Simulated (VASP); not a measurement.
# ScCd (Pm-3m) in VASP: further runs

Runs on ScCd. Level: PBEsol. Tasks: single point.

Program: VASP 6.6.1. These are calculated values, not measurements. Logs are shortened: lines on timing, memory, paths and dates and some standing lists are left out, and cuts for length are marked.

## (1) The cell of the first run

Symmetry: Pm-3m, No. 221, cubic system. Conventional cell: a = 3.468 Å, b = 3.468 Å, c = 3.468 Å, α = 90.00°, β = 90.00°, γ = 90.00°. Within 4.0 Å of Sc (site symmetry m-3m) lie 8 Cd at 3.00 Å and 6 Sc at 3.47 Å. Cd (site symmetry m-3m) has 8 Sc at 3.00 Å and 6 Cd at 3.47 Å within 4.0 Å.

## (2) Single point, PBEsol

Input file INCAR:

```
PREC = Accurate
ENCUT = 520
EDIFF = 1E-6
ISMEAR = -1
SIGMA = 0.05
LREAL = F
LASPH = T
NELM = 80
ALGO = Normal
ISIF = 2
LWAVE = F
LCHARG = F
GGA = PS
NBANDS = 18
```

Input file KPOINTS:

```
Automatic mesh
0
Gamma
  13 13 13
```

Input file POSCAR:

```
ScCd
1.0
    3.4679073854      0.0000000000      0.0000000000
    0.0000000000      3.4679073854      0.0000000000
    0.0000000000      0.0000000000      3.4679073854
Sc Cd
1 1
Direct
    0.5000000000      0.5000000000      0.5000000000
    0.0000000000      0.0000000000      0.0000000000
```

Potentials or basis: VASP PAW PBE potentials, release 64 (Sc_sv, Cd).

Started as:

```sh
cat potpaw_PBE.64/Sc_sv/POTCAR potpaw_PBE.64/Cd/POTCAR > POTCAR
mpirun -np 1 vasp_std > vasp.out
```

OUTCAR:

```text
PREC = Accurate
   ENCUT = 520
   EDIFF = 1E-6
   ISMEAR = -1
   LREAL = F
   LASPH = T
   NELM = 80
   ISIF = 2
   GGA = PS

 ion  position               nearest neighbor table
   1  0.500  0.500  0.500-   2 3.00   2 3.00   2 3.00   2 3.00   2 3.00   2 3.00   2 3.00   2 3.00

   2  0.000  0.000  0.000-   1 3.00   1 3.00   1 3.00   1 3.00   1 3.00   1 3.00   1 3.00   1 3.00

  LATTYP: Found a simple cubic cell.
 ALAT       =     3.4679073854

  Lattice vectors:

 A1 = (   3.4679073854,   0.0000000000,   0.0000000000)
 A2 = (   0.0000000000,   3.4679073854,   0.0000000000)
 A3 = (   0.0000000000,   0.0000000000,   3.4679073854)

Analysis of symmetry for initial positions (statically):
=====================================================================
 Subroutine PRICEL returns:
 Original cell was already a primitive cell.

 Routine SETGRP: Setting up the symmetry group for a
 simple cubic supercell.

 Subroutine GETGRP returns: Found 48 space group operations
 (whereof 48 operations were pure point group operations)
 out of a pool of 48 trial point group operations.

The static configuration has the point symmetry O_h .

Analysis of symmetry for dynamics (positions and initial velocities):
=====================================================================
 Subroutine PRICEL returns:
 Original cell was already a primitive cell.

 Routine SETGRP: Setting up the symmetry group for a
 simple cubic supercell.

 Subroutine GETGRP returns: Found 48 space group operations
 (whereof 48 operations were pure point group operations)
 out of a pool of 48 trial point group operations.

The dynamic configuration has the point symmetry O_h .

 Subroutine INISYM returns: Found 48 space group operations
 (whereof 48 operations are pure point group operations),
 and found     1 'primitive' translations

----------------------------------------------------------------------------------------

                                     Primitive cell

  volume of cell :      41.7064

  direct lattice vectors                    reciprocal lattice vectors
     3.467907385  0.000000000  0.000000000     0.288358335  0.000000000  0.000000000
     0.000000000  3.467907385  0.000000000     0.000000000  0.288358335  0.000000000
     0.000000000  0.000000000  3.467907385     0.000000000  0.000000000  0.288358335

  length of vectors
     3.467907385  3.467907385  3.467907385     0.288358335  0.288358335  0.288358335
[... 78 lines left out ...]
   LASPH  =      T    aspherical Exc in radial PAW
   ENCUT  =  520.0 eV  38.22 Ry    6.18 a.u.   6.45  6.45  6.45*2*pi/ulx,y,z
   NELM   =     80;   NELMIN=  2; NELMDL= -5     # of ELM steps
   EDIFF  = 0.1E-05   stopping-criterion for ELM
   LREAL  =      F    real-space projection
   EDIFFG = 0.1E-04   stopping-criterion for IOM
   NSW    =      0    number of steps for IOM
   IBRION =     -1    ionic relax: 0-MD 1-quasi-New 2-CG
   NFREE  =      0    steps in history (QN), initial steepest desc. (CG)
   ISIF   =      2    stress and relaxation
   ISYM   =      2    0-nonsym 1-usesym 2-fastsym
   POTIM  = 0.5000    time-step for ionic-motion
   TEBEG  =    0.0;   TEEND  =   0.0 temperature during run
   PSTRESS=    0.0 pullay stress
   NELECT =      23.0000    total number of electrons
   NUPDOWN=      -1.0000    fix difference up-down
   EMIN   =  10.00;   EMAX   =-10.00  energy-range for DOS
   EFERMI =   0.00;   METHOD = LEGACY
   ISMEAR =    -1;   SIGMA  =   0.05  broadening in eV -4-tet -1-fermi 0-gaus
   EFERMI_NEDOS =   21; number of points for ismear=-14 and -15
   IALGO  =     38    algorithm
   IMIX   =      4    mixing-type and parameters
     AMIX     =   0.40;   BMIX     =  1.00
     AMIX_MAG =   1.60;   BMIX_MAG =  1.00
  volume/ion in A,a.u.               =      20.85       140.72
  Fermi-wavevector in a.u.,A,eV,Ry     =   1.342507  2.536971 24.522128  1.802326
  Thomas-Fermi vector in A             =   2.470656
   LORBIT       =      0    0 simple, 1 ext, 2 COOP (PROOUT), +10 PAW based schemes
   GGA     = PS    functional components
   LHFCALC =     F    Hartree Fock is set to
   AEXX    =    0.0000 exact exchange contribution
   IVDW    =     0    specifies the selected vdW correction
   LEPSILON=     F    determine dielectric tensor
   LRPA    =     F    only Hartree local field effects (RPA)
 non-spin polarized calculation
  energy-cutoff  :      520.00
  volume of cell :       41.71
 maximum number of plane-waves:      1141
 NGX is ok and might be reduce to    28
   NGX = 13   NGY = 13   NGZ = 13

 number of electron      23.0000008 magnetization

 Free energy of the ion-electron system (eV)
  ---------------------------------------------------
  ext. energy  EPLUGINS =         0.00000000
  ---------------------------------------------------
  free energy    TOTEN  =        -8.47525964 eV

  energy without entropy =       -8.45749354  energy(sigma->0) =       -8.46637659

 E-fermi :   3.8301     XC(G=0): -11.0581

 val. band max:        3.8293341805   @ k =   0.3077   0.2308   0.1538
 cond. band min:       3.8348043614   @ k =   0.1538   0.0769   0.0769
 fundamental gap:      0.0054701809
 Fermi energy:         3.8301137087

 k-point     1 :       0.0000    0.0000    0.0000
  band No.  band energies     occupation
      1     -45.8384      2.00000
      2     -24.5021      2.00000
      3     -24.5021      2.00000
      4     -24.5021      2.00000
      5      -5.0938      2.00000
      6      -5.0938      2.00000
[... 481 lines left out ...]
      5      -4.9751      2.00000
      6      -4.9056      2.00000
[... 10 lines left out ...]
     17       9.1223      0.00000
     18      11.2937      0.00000

 [... further k-points ...]

------------------------ aborting loop because EDIFF is reached ----------------------------------------

  FORCE on cell =-STRESS in cart. coord.  units (eV):
  Direction    XX          YY          ZZ          XY          YZ          ZX
  --------------------------------------------------------------------------------------
  -------------------------------------------------------------------------------------
  Total        0.3393452      0.3393452      0.3393452      0.0000000      0.0000000      0.0000000
  in kB       13.0361644     13.0361644     13.0361644      0.0000000      0.0000000      0.0000000
  external PRESSURE =      13.0361644 kB  Pullay stress =       0.0000000 kB

 VOLUME and BASIS-vectors are now :
 -----------------------------------------------------------------------------
  energy-cutoff  :      520.00
  volume of cell :       41.71
      direct lattice vectors                 reciprocal lattice vectors
     3.467907385  0.000000000  0.000000000     0.288358335  0.000000000  0.000000000
     0.000000000  3.467907385  0.000000000     0.000000000  0.288358335  0.000000000
     0.000000000  0.000000000  3.467907385     0.000000000  0.000000000  0.288358335

 POSITION                                       TOTAL-FORCE (eV/Angst)
 -----------------------------------------------------------------------------------
      1.73395      1.73395      1.73395         0.000000      0.000000      0.000000
      0.00000      0.00000      0.00000         0.000000      0.000000      0.000000
 -----------------------------------------------------------------------------------
    total drift:                                0.000000      0.000000      0.000000

  FREE ENERGIE OF THE ION-ELECTRON SYSTEM (eV)
  ---------------------------------------------------
  free  energy   TOTEN  =        -8.4752596444 eV

  energy  without entropy=       -8.4574935443  energy(sigma->0) =       -8.46637659
```

OSZICAR:

```text
N       E                     dE             d eps       ncg     rms          rms(c)
DAV:   1     0.248729355133E+03    0.24873E+03   -0.12035E+04  3064   0.134E+03
DAV:   2     0.880166833141E+00   -0.24785E+03   -0.24236E+03  3136   0.421E+02
DAV:   3    -0.947664371464E+01   -0.10357E+02   -0.10246E+02  3904   0.108E+02
DAV:   4    -0.961739850160E+01   -0.14075E+00   -0.14052E+00  4040   0.122E+01
DAV:   5    -0.961989187798E+01   -0.24934E-02   -0.24933E-02  4008   0.143E+00    0.692E+00
DAV:   6    -0.856657021619E+01    0.10533E+01   -0.24819E+00  3928   0.173E+01    0.253E+00
DAV:   7    -0.848421072152E+01    0.82359E-01   -0.31230E-01  3990   0.526E+00    0.147E+00
DAV:   8    -0.847708762076E+01    0.71231E-02   -0.31835E-02  3886   0.216E+00    0.302E-01
DAV:   9    -0.847566048317E+01    0.14271E-02   -0.18143E-02  3922   0.129E+00    0.139E-01
DAV:  10    -0.847526017575E+01    0.40031E-03   -0.27673E-03  3916   0.522E-01    0.429E-02
DAV:  11    -0.847525991777E+01    0.25799E-06   -0.79084E-05  3938   0.113E-01    0.950E-03
DAV:  12    -0.847525964436E+01    0.27341E-06   -0.17053E-06  2014   0.154E-02
   1 F= -.84752596E+01 E0= -.84663766E+01  d E =-.177661E-01
```

Wall time 21 s (1 thread of Intel Xeon 6975P-C (Granite Rapids), shared host); peak memory 0.2 GiB.

What came out:

- Free energy: -8.4753 eV
- Pressure: 1.3 GPa
- Band gap on the k mesh: zero (an odd number of electrons rules out a gap without spin polarisation)

Caveat: the PAW data sets were made with another functional, which shifts forces and pressure a little.

## (3) Single point, PBEsol

This run uses another cell than the first one, of 21.17 Å³/atom.

Input file INCAR:

```
PREC     = Accurate       # precision mode
ENCUT    = 520            # plane-wave cutoff, eV
EDIFF    = 1E-7           # SCF threshold, eV
ISMEAR   = -1             # smearing method
SIGMA    = 0.05           # smearing width, eV
LREAL    = F              # projectors in reciprocal space
LASPH    = T              # aspherical terms in the spheres
NELM     = 80             # most SCF steps
ALGO     = Normal         # electronic algorithm
ISIF     = 2              # what is computed and relaxed
LWAVE    = F              # write WAVECAR
LCHARG   = F              # write CHGCAR
GGA      = PS             # functional
NBANDS   = 18             # bands
```

Input file KPOINTS:

```
regular mesh
0
Gamma
  12 12 12
```

Input file POSCAR:

```
ScCd
1.0
    3.4854223663      0.0000000000      0.0000000000
    0.0000000000      3.4854223663      0.0000000000
    0.0000000000      0.0000000000      3.4854223663
Sc Cd
1 1
Direct
    0.5000000000      0.5000000000      0.5000000000
    0.0000000000      0.0000000000      0.0000000000
```

Potentials or basis: VASP PAW PBE potentials, release 64 (Sc_sv, Cd).

Started as:

```sh
cat potpaw_PBE.64/Sc_sv/POTCAR potpaw_PBE.64/Cd/POTCAR > POTCAR
mpirun -np 1 vasp_std > vasp.out
```

Run time: 28 s. Hardware: 1 thread of Intel Xeon 6975P-C (Granite Rapids), shared host; peak memory 0.2 GiB.

It converged, with:

* Free energy: -8.4786 eV
* Pressure: 0.1 GPa
* Band gap on the k mesh: zero (an odd number of electrons rules out a gap without spin polarisation)

Levels at points of the mesh, in eV from the Fermi level:
| k point | band 9 | band 10 | band 11 | band 12 | band 13 | band 14 | band 15 | band 16 |
| --- | --- | --- | --- | --- | --- | --- | --- | --- |
| (0.00, 0.00, 0.00) | -8.40 | -7.49 | 0.17 | 0.17 | 2.53 | 2.53 | 2.53 | 5.10 |
| (0.50, 0.00, 0.00) | -8.36 | -4.25 | -3.68 | 0.17 | 0.99 | 0.99 | 2.45 | 3.32 |
| (0.50, 0.50, 0.00) | -8.10 | -3.17 | -0.79 | -0.79 | 0.28 | 1.94 | 1.94 | 3.11 |
| (0.50, 0.50, 0.50) | -8.09 | -1.58 | -1.58 | -1.58 | 1.37 | 3.17 | 3.17 | 4.70 |

Caveat: the PAW data sets were made with another functional, which shifts forces and pressure a little.

## (4) Single point, PBEsol

This run uses another cell than the first one, of 21.17 Å³/atom.

Input file INCAR:

```
PREC = Accurate
ENCUT = 520
EDIFF = 1E-7
ISMEAR = -1
SIGMA = 0.05
LREAL = False
LASPH = True
NELM = 80
ALGO = Normal
ISIF = 2
LWAVE = False
LCHARG = False
GGA = PS
NBANDS = 18
```

Input file KPOINTS:

```
Automatic mesh
0
Gamma
  13 13 13
```

POSCAR is that of step 3.

Started as:

```sh
cat potpaw_PBE.64/Sc_sv/POTCAR potpaw_PBE.64/Cd/POTCAR > POTCAR
mpirun -np 1 vasp_std > vasp.out
```

It took 24 s on 1 thread of Intel Xeon 6975P-C (Granite Rapids), shared host; peak memory 0.2 GiB.

Results (log left out):

```
Free energy            : -8.4784 eV
Pressure               : 0.1 GPa
Band gap on the k mesh : zero (an odd number of electrons rules out a gap without spin polarisation)
```

Levels at points of the mesh, in eV from the Fermi level:
```tsv
k point	band 9	band 10	band 11	band 12	band 13	band 14	band 15	band 16
(0.00, 0.00, 0.00)	-8.41	-7.49	0.17	0.17	2.53	2.53	2.53	5.10
```

Caveat: the PAW data sets were made with another functional, which shifts forces and pressure a little.

## (5) Single point, PBEsol

This run uses another cell than the first one, of 21.49 Å³/atom.

Changes to INCAR since step 4:

```diff
@@ -11,4 +11,6 @@
 LWAVE = False
-LCHARG = False
+LCHARG = True
 GGA = PS
+LELF = True
+LVHAR = True
 NBANDS = 18
```

Input file KPOINTS:

```
Automatic mesh
0
Gamma
  12 12 12
```

Input file POSCAR:

```
ScCd
1.0
    3.5027630615      0.0000000000      0.0000000000
    0.0000000000      3.5027630615      0.0000000000
    0.0000000000      0.0000000000      3.5027630615
Sc Cd
1 1
Direct
    0.5000000000      0.5000000000      0.5000000000
    0.0000000000      0.0000000000      0.0000000000
```

Started as:

```sh
cat potpaw_PBE.64/Sc_sv/POTCAR potpaw_PBE.64/Cd/POTCAR > POTCAR
mpirun -np 1 vasp_std > vasp.out
```

It took 28 s on 1 thread of Intel Xeon 6975P-C (Granite Rapids), shared host; peak memory 0.2 GiB.

Results (log left out):

```yaml
Free_energy: -8.4771 eV
Pressure: -1.0 GPa
Band_gap_on_the_k_mesh: zero (an odd number of electrons rules out a gap without spin polarisation)
```

Levels at points of the mesh, in eV from the Fermi level:
| k point | band 9 | band 10 | band 11 | band 12 | band 13 | band 14 | band 15 | band 16 |
| --- | --- | --- | --- | --- | --- | --- | --- | --- |
| (0.00, 0.00, 0.00) | -8.38 | -7.42 | 0.17 | 0.17 | 2.48 | 2.48 | 2.48 | 5.04 |
| (0.50, 0.00, 0.00) | -8.34 | -4.23 | -3.64 | 0.18 | 0.98 | 0.98 | 2.40 | 3.26 |
| (0.50, 0.50, 0.00) | -8.09 | -3.15 | -0.79 | -0.79 | 0.26 | 1.91 | 1.91 | 3.05 |
| (0.50, 0.50, 0.50) | -8.08 | -1.54 | -1.54 | -1.54 | 1.30 | 3.11 | 3.11 | 4.62 |

Caveat: the PAW data sets were made with another functional, which shifts forces and pressure a little.

## (6) Overview

| cell | k mesh | gap on the mesh (eV) | pressure (GPa) |
| --- | --- | --- | --- |
| a = 3.468 Å, 2 atoms | 13 × 13 × 13 | none | 1.3 |
| a = 3.485 Å, 2 atoms | 12 × 12 × 12 | none | 0.1 |
| a = 3.485 Å, 2 atoms | 13 × 13 × 13 | none | 0.1 |
| a = 3.503 Å, 2 atoms | 12 × 12 × 12 | none | -1.0 |

Alike in all rows: task single point; level PBEsol; potentials or basis VASP PAW PBE potentials, release 64 (Sc_sv, Cd); no spin polarisation; cutoff (eV) 520; smearing fermi-dirac 0.05 eV.

Caveats: the PAW data sets were made with another functional, which shifts forces and pressure a little.

Total energies depend on the potentials used, so only differences within one code and one set of settings carry meaning.
